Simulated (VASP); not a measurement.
# Si16BC15 (a cell with a defect) in VASP: single point with PBE

Aim: the single point of Si16BC15 (a cell with a defect) with PBE.

Program: VASP 6.6.1. These are calculated values, not measurements. Logs are shortened: lines on timing, memory, paths and dates and some standing lists are left out, and cuts for length are marked.

### 1 The cell of the first run

The cell holds a defect, 32 atoms: a = 6.188 Å, b = 6.188 Å, c = 10.129 Å, α = 90.00°, β = 90.00°, γ = 120.00°.

### 2 Single point, PBE

INCAR

```
ALGO = Normal
EDIFF = 1E-6
ENCUT = 520
GGA = PE
GGA_COMPAT = F
ISIF = 2
ISMEAR = -1
LASPH = T
LCHARG = F
LREAL = Auto
LWAVE = F
NBANDS = 86
NELM = 120
PREC = Accurate
SIGMA = 0.01
```

KPOINTS

```
Automatic mesh
0
Gamma
  1 1 1
  0.25 0.25 0.25
```

POSCAR

```
Si16BC15
1.0
    6.1879230296      0.0000000560      0.0000000000
   -3.0939615633      5.3588985123      0.0000000000
    0.0000000000      0.0000000000     10.1287833600
Si C B
16 15 1
Direct
    0.3331840541      0.1634385436      0.9364606591
    0.1622225788      0.3341018122      0.4363482948
    0.0034031176      0.0006589588      0.6865594023
   -0.0025124111      0.0008202605      0.1883644382
    0.3340697726      0.6631325660      0.9376091106
    0.1629677632      0.8345000228      0.4384092717
    0.0034207140      0.4925076418      0.6879736760
   -0.0022588805      0.5003508862      0.1886486684
    0.8343970761      0.1627490672      0.9375191292
    0.6614758902      0.3330295967      0.4377777382
    0.5000299189     -0.0022703245      0.6885502751
    0.4969773100      0.0000901428      0.1870311260
    0.8353782435      0.6623170916      0.9428262037
    0.6625839007      0.8336894501      0.4377266685
    0.4959358642      0.4930113515      0.6852451866
    0.4972624552      0.5006831954      0.1890396164
    0.3337495176      0.1640415998      0.7495095253
    0.1620124224      0.3348658671      0.2498929038
   -0.0021869929      0.0027875062      0.4979601912
    0.0011906691     -0.0008649679      0.0027000417
    0.3342353268      0.6632358295      0.7503849567
    0.1634980133      0.8347757545      0.2505184260
   -0.0040925954      0.5000535647      0.4996404202
    0.0012529416      0.4957643040      0.0026388273
    0.8351973426      0.1633902163      0.7499254006
    0.6627552203      0.3341828047      0.2499698351
    0.4969135080     -0.0001996620      0.5010658872
    0.4997743335     -0.0022357966      0.0002504921
    0.6629875907      0.8351477000      0.2499984705
    0.4933509037      0.4983321655      0.4980183132
    0.4977573116      0.4959515864      0.0024136405
    0.8327528905      0.6646703978      0.7492421996
```

Potentials or basis: VASP PAW PBE potentials, release 64 (Si, C, B).

Command:

```bash
$ cat potpaw_PBE.64/Si/POTCAR potpaw_PBE.64/C/POTCAR potpaw_PBE.64/B/POTCAR > POTCAR
$ mpirun -np 1 vasp_std > vasp.out
```

OUTCAR:

```text
EDIFF = 1E-6
   ENCUT = 520
   GGA = PE
   ISIF = 2
   ISMEAR = -1
   LASPH = T
   LREAL = Auto
   NELM = 120
   PREC = Accurate

 ion  position               nearest neighbor table
   1  0.333  0.163  0.936-  17 1.89  28 1.89  20 1.90  31 1.90  11 3.08   9 3.08  12 3.08   3 3.09
                             5 3.09  13 3.09  15 3.10  13 3.10   5 3.10   9 3.10   4 3.12  16 3.13
   2  0.162  0.334  0.436-  30 1.88  19 1.88  18 1.89  23 1.89   7 3.06   8 3.07  16 3.08   4 3.08
                            15 3.09  10 3.09  14 3.09   6 3.09  14 3.09   6 3.09  10 3.10   3 3.10
   3  0.003  0.001  0.687-  17 1.88  25 1.89  32 1.91  19 1.91   7 3.04  15 3.05   6 3.06  11 3.08
                             1 3.09   9 3.10   2 3.10  11 3.11  14 3.11  15 3.14   7 3.14
   4  0.997  0.001  0.188-  20 1.88  22 1.89  18 1.90  29 1.90  13 3.08   9 3.08   2 3.08   8 3.09
                            16 3.09  12 3.09   6 3.09  12 3.09  16 3.10   8 3.10  14 3.10   1 3.12
   5  0.334  0.663  0.938-  31 1.89  21 1.90  24 1.90  28 1.90  13 3.08  16 3.09   7 3.09   1 3.09
                             9 3.09   9 3.09  11 3.09   1 3.10  13 3.11  12 3.11  15 3.11   8 3.12
   6  0.163  0.835  0.438-  19 1.89  23 1.90  27 1.90  22 1.90   3 3.06  10 3.08  14 3.09   2 3.09
                            14 3.09   2 3.09   4 3.09   8 3.10  10 3.10  11 3.11  12 3.11   7 3.12
   7  0.003  0.493  0.688-  25 1.87  21 1.88  23 1.91  32 1.94   3 3.04  15 3.05   2 3.06   9 3.08
                             5 3.09  11 3.09  11 3.10   6 3.12  10 3.13  15 3.14   3 3.14
   8  0.998  0.500  0.189-  18 1.87  24 1.88  22 1.90  26 1.90  13 3.04   2 3.07  16 3.09   4 3.09
                            12 3.09  12 3.10   4 3.10  16 3.10   6 3.10  10 3.10   5 3.12   9 3.12
   9  0.834  0.163  0.938-  20 1.89  25 1.90  28 1.90  24 1.90   4 3.08   7 3.08   1 3.08  13 3.09
                            11 3.09   5 3.09   5 3.09   3 3.10  13 3.10   1 3.10  12 3.11   8 3.12
  10  0.661  0.333  0.438-  30 1.89  27 1.90  23 1.90  26 1.90  15 3.05  16 3.08   6 3.08   2 3.09
                            14 3.09  14 3.09   2 3.10   8 3.10   6 3.10  12 3.10  11 3.11   7 3.13
  11  0.500  0.998  0.689-  17 1.89  21 1.90  27 1.90  25 1.90  15 3.08   1 3.08   3 3.08  14 3.09
                             7 3.09   9 3.09   5 3.09   7 3.10   3 3.11  15 3.11  10 3.11   6 3.11
  12  0.497  0.000  0.187-  29 1.88  28 1.89  22 1.90  26 1.90   1 3.08   8 3.09  16 3.09   4 3.09
                             4 3.09  16 3.10   8 3.10  14 3.10  10 3.10   5 3.11   9 3.11   6 3.11
  13  0.835  0.662  0.943-  24 1.88  20 1.90  31 1.91  32 1.96   8 3.04   4 3.08  16 3.08   5 3.08
                             9 3.09   1 3.09   1 3.10   9 3.10   5 3.11
  14  0.663  0.834  0.438-  27 1.89  19 1.90  30 1.90  29 1.90  11 3.09  16 3.09  10 3.09   2 3.09
                             6 3.09   6 3.09   2 3.09  10 3.09   4 3.10  12 3.10  15 3.10   3 3.11
  15  0.496  0.493  0.685-  17 1.88  30 1.90  21 1.90  32 1.92   7 3.05   3 3.05  10 3.05  11 3.08
                             2 3.09   1 3.10  14 3.10  11 3.11   5 3.11   3 3.14   7 3.14
  16  0.497  0.501  0.189-  26 1.88  31 1.89  29 1.90  18 1.90   2 3.08  13 3.08  10 3.08  14 3.09
                             5 3.09   8 3.09  12 3.09   4 3.09   4 3.10  12 3.10   8 3.10   1 3.13
  17  0.334  0.164  0.750-  15 1.88   3 1.88  11 1.89   1 1.89
  18  0.162  0.335  0.250-   8 1.87   2 1.89   4 1.90  16 1.90
  19  0.998  0.003  0.498-   2 1.88   6 1.89  14 1.90   3 1.91
  20  0.001  0.999  0.003-   4 1.88   9 1.89   1 1.90  13 1.90
  21  0.334  0.663  0.750-   7 1.88   5 1.90  15 1.90  11 1.90
  22  0.163  0.835  0.251-   4 1.89   8 1.90  12 1.90   6 1.90
[... 8 lines left out ...]
  31  0.498  0.496  0.002-  16 1.89   5 1.89   1 1.90  13 1.91
  32  0.833  0.665  0.749-   3 1.91  15 1.92   7 1.94  13 1.96

  LATTYP: Found a hexagonal cell.
 ALAT       =     6.1879230296
 C/A-ratio  =     1.6368631787

  Lattice vectors:

 A1 = (   6.1879230296,   0.0000000560,   0.0000000000)
 A2 = (  -3.0939615633,   5.3588985123,   0.0000000000)
 A3 = (   0.0000000000,   0.0000000000,  10.1287833600)

Analysis of symmetry for initial positions (statically):
=====================================================================
 Subroutine PRICEL returns:
 Original cell was already a primitive cell.

 Routine SETGRP: Setting up the symmetry group for a
 hexagonal supercell.

 Subroutine GETGRP returns: Found  1 space group operations
 (whereof  1 operations were pure point group operations)
 out of a pool of 24 trial point group operations.

The static configuration has the point symmetry C_1 .

Analysis of symmetry for dynamics (positions and initial velocities):
=====================================================================
 Subroutine PRICEL returns:
 Original cell was already a primitive cell.

 Routine SETGRP: Setting up the symmetry group for a
 hexagonal supercell.

 Subroutine GETGRP returns: Found  1 space group operations
 (whereof  1 operations were pure point group operations)
 out of a pool of 24 trial point group operations.

The dynamic configuration has the point symmetry C_1 .

 Subroutine INISYM returns: Found  1 space group operations
 (whereof  1 operations are pure point group operations),
 and found     1 'primitive' translations

----------------------------------------------------------------------------------------

[... 82 lines left out ...]

 KPOINTS: Automatic mesh

Automatic generation of k-mesh.
 Grid dimensions read from file:
 generate k-points for:    1    1    1

 Generating k-lattice:

  Cartesian coordinates                     Fractional coordinates (reciprocal lattice)
     0.161605112  0.093302757  0.000000000     1.000000000  0.000000000  0.000000000
    -0.000000002  0.186605511  0.000000000    -0.000000000  1.000000000  0.000000000
     0.000000000  0.000000000  0.098728541     0.000000000  0.000000000  1.000000000

  Length of vectors
     0.186605511  0.186605511  0.098728541

  Shift w.r.t. Gamma in fractional coordinates (k-lattice)
     0.250000000  0.250000000  0.250000000

 Subroutine IBZKPT returns following result:
 ===========================================

 Found      6 irreducible k-points:

 Following reciprocal coordinates:
            Coordinates               Weight
  0.250000  0.250000  0.250000      2.000000
 -0.250000  0.500000  0.250000      2.000000
  0.500000  0.250000  0.250000      2.000000
 -0.250000 -0.250000  0.250000      2.000000
  0.250000  0.500000  0.250000      2.000000
  0.500000 -0.250000  0.250000      2.000000
   k-points           NKPTS =      6   k-points in BZ     NKDIM =      6   number of bands    NBANDS=     86
   number of dos      NEDOS =    301   number of ions     NIONS =     32
   total plane-waves  NPLWV = 184320
   dimension x,y,z NGX =    48 NGY =   48 NGZ =   80
   dimension x,y,z NGXF=    96 NGYF=   96 NGZF=  160
   ions per type =              16  15   1
   NGX,Y,Z   is equivalent  to a cutoff of  12.90, 12.90, 13.13 a.u.
   NGXF,Y,Z  is equivalent  to a cutoff of  25.79, 25.79, 26.26 a.u.
 SYSTEM =  unknown system
   PREC   = accura    normal or accurate (medium, high low for compatibility)
   ISTART =      0    job   : 0-new  1-cont  2-samecut
   ICHARG =      2    charge: 1-file 2-atom 10-const
   ISPIN  =      1    spin polarized calculation?
   LNONCOLLINEAR =      F non collinear calculations
   LSORBIT =      F    spin-orbit coupling
   LASPH  =      T    aspherical Exc in radial PAW
   ENCUT  =  520.0 eV  38.22 Ry    6.18 a.u.  11.51 11.51 18.83*2*pi/ulx,y,z
   NELM   =    120;   NELMIN=  2; NELMDL= -5     # of ELM steps
   EDIFF  = 0.1E-05   stopping-criterion for ELM
   LREAL  =      T    real-space projection
   EDIFFG = 0.1E-04   stopping-criterion for IOM
   NSW    =      0    number of steps for IOM
   IBRION =     -1    ionic relax: 0-MD 1-quasi-New 2-CG
   NFREE  =      0    steps in history (QN), initial steepest desc. (CG)
   ISIF   =      2    stress and relaxation
   ISYM   =      2    0-nonsym 1-usesym 2-fastsym
   POTIM  = 0.5000    time-step for ionic-motion
   TEBEG  =    0.0;   TEEND  =   0.0 temperature during run
   PSTRESS=    0.0 pullay stress
   NELECT =     127.0000    total number of electrons
   NUPDOWN=      -1.0000    fix difference up-down
   EMIN   =  10.00;   EMAX   =-10.00  energy-range for DOS
   EFERMI =   0.00;   METHOD = LEGACY
   ISMEAR =    -1;   SIGMA  =   0.01  broadening in eV -4-tet -1-fermi 0-gaus
   EFERMI_NEDOS =   21; number of points for ismear=-14 and -15
   IALGO  =     38    algorithm
   IMIX   =      4    mixing-type and parameters
     AMIX     =   0.40;   BMIX     =  1.00
     AMIX_MAG =   1.60;   BMIX_MAG =  1.00
  volume/ion in A,a.u.               =      10.50        70.83
  Fermi-wavevector in a.u.,A,eV,Ry     =   1.183814  2.237084 19.067419  1.401416
  Thomas-Fermi vector in A             =   2.320041
   LORBIT       =      0    0 simple, 1 ext, 2 COOP (PROOUT), +10 PAW based schemes
   GGA     = PE    functional components
   LHFCALC =     F    Hartree Fock is set to
   AEXX    =    0.0000 exact exchange contribution
   IVDW    =     0    specifies the selected vdW correction
   LEPSILON=     F    determine dielectric tensor
   LRPA    =     F    only Hartree local field effects (RPA)
 non-spin polarized calculation
  energy-cutoff  :      520.00
  volume of cell :      335.88
 maximum number of plane-waves:      9024
 NGX is ok and might be reduce to    48
   NGX = 23   NGY = 23   NGZ = 37

 number of electron     127.0000002 magnetization

 Free energy of the ion-electron system (eV)
  ---------------------------------------------------
  ext. energy  EPLUGINS =         0.00000000
  ---------------------------------------------------
  free energy    TOTEN  =      -241.92098027 eV

  energy without entropy =     -241.91274979  energy(sigma->0) =     -241.91686503

 E-fermi :   7.7233     XC(G=0): -11.3087

 val. band max:        7.7172111475   @ k =   0.5000  -0.2500   0.2500
 cond. band min:       7.7539919809   @ k =  -0.2500  -0.2500   0.2500
 fundamental gap:      0.0367808333
 Fermi energy:         7.7232681989

 k-point     1 :       0.2500    0.2500    0.2500
  band No.  band energies     occupation
      1      -6.5813      2.00000
      2      -5.9671      2.00000
      3      -5.6264      2.00000
      4      -5.5189      2.00000
      5      -5.0599      2.00000
      6      -4.9635      2.00000
[... 457 lines left out ...]
     74      13.4118      0.00000
     75      13.5321      0.00000
 [bands above 75 left out]

------------------------ aborting loop because EDIFF is reached ----------------------------------------

  FORCE on cell =-STRESS in cart. coord.  units (eV):
  Direction    XX          YY          ZZ          XY          YZ          ZX
  --------------------------------------------------------------------------------------
  -------------------------------------------------------------------------------------
  Total        1.1209404      0.5312766     10.0038831     -1.1033575     -0.6912057      1.4795415
  in kB        5.3470639      2.5342737     47.7201139     -5.2631907     -3.2971614      7.0576481
  external PRESSURE =      18.5338172 kB  Pullay stress =       0.0000000 kB

 VOLUME and BASIS-vectors are now :
 -----------------------------------------------------------------------------
  energy-cutoff  :      520.00
  volume of cell :      335.88
      direct lattice vectors                 reciprocal lattice vectors
     6.187923030  0.000000056  0.000000000     0.161605112  0.093302757  0.000000000
    -3.093961563  5.358898512  0.000000000    -0.000000002  0.186605511  0.000000000
     0.000000000  0.000000000 10.128783360     0.000000000  0.000000000  0.098728541

 POSITION                                       TOTAL-FORCE (eV/Angst)
 -----------------------------------------------------------------------------------
      1.55604      0.87585      9.48521        -0.068949      0.120664      0.076666
     -0.02988      1.79042      4.41968         0.042920     -0.061037     -0.017896
      0.01902      0.00353      6.95401        -0.040523      0.075156     -0.191573
      6.16984      0.00440      1.90790        -0.049942      0.021548      0.090803
      0.01549      3.55366      9.49684        -0.041634      0.043984     -0.034293
     -1.57348      4.47200      4.44055         0.111186     -0.058375     -0.046743
[... 24 lines left out ...]
      1.54563      2.65775      0.02445         0.074496     -0.014053      0.032229
      3.09655      3.56190      7.58891        -0.031678     -0.069511      0.062091
 -----------------------------------------------------------------------------------
    total drift:                                0.046762      0.016903     -0.004956

  FREE ENERGIE OF THE ION-ELECTRON SYSTEM (eV)
  ---------------------------------------------------
  free  energy   TOTEN  =      -241.9209802675 eV

  energy  without entropy=     -241.9127497909  energy(sigma->0) =     -241.91686503
```

It took 6.6 min on 1 thread of Intel Xeon 8481C, shared host; peak memory 0.47 GiB.

Results:

```
Free energy            : -241.9210 eV
Pressure               : 1.9 GPa
Largest force          : 0.250 eV/Å
Band gap on the k mesh : zero (an odd number of electrons rules out a gap without spin polarisation)
```

Forces in eV/Å, atoms in the order of the input:
```
Si  -0.069  0.121  0.077
Si   0.043 -0.061 -0.018
Si  -0.041  0.075 -0.192
Si  -0.050  0.022  0.091
Si  -0.042  0.044 -0.034
Si   0.111 -0.058 -0.047
Si  -0.022  0.109 -0.041
Si  -0.129  0.041 -0.023
Si  -0.123  0.075 -0.043
Si   0.148 -0.031  0.001
Si   0.127 -0.100 -0.017
Si  -0.095  0.082 -0.003
Si  -0.192  0.055 -0.030
Si   0.104 -0.020  0.012
Si  -0.089  0.108  0.092
Si  -0.110 -0.011 -0.110
C   -0.123  0.038  0.047
C    0.238 -0.072  0.018
C   -0.055  0.000  0.130
C    0.061 -0.036 -0.075
C   -0.085  0.003 -0.082
C    0.136 -0.095 -0.028
C    0.009  0.000 -0.033
C    0.071 -0.028  0.065
C   -0.170  0.009  0.089
C    0.174 -0.106  0.055
C   -0.061  0.017  0.004
C    0.044 -0.047 -0.001
C    0.161 -0.113  0.013
C   -0.016  0.066 -0.010
C    0.074 -0.014  0.032
B   -0.032 -0.070  0.062
```

Caveat: the k points lie up to 0.59 Å⁻¹ apart, too coarse for converged energies and pressures of a metal; an odd number of electrons without spin polarisation forces a metal; a magnetic or distorted state may lie lower.

The gap in the log of VASP goes by the Fermi energy; the results here count the filled bands.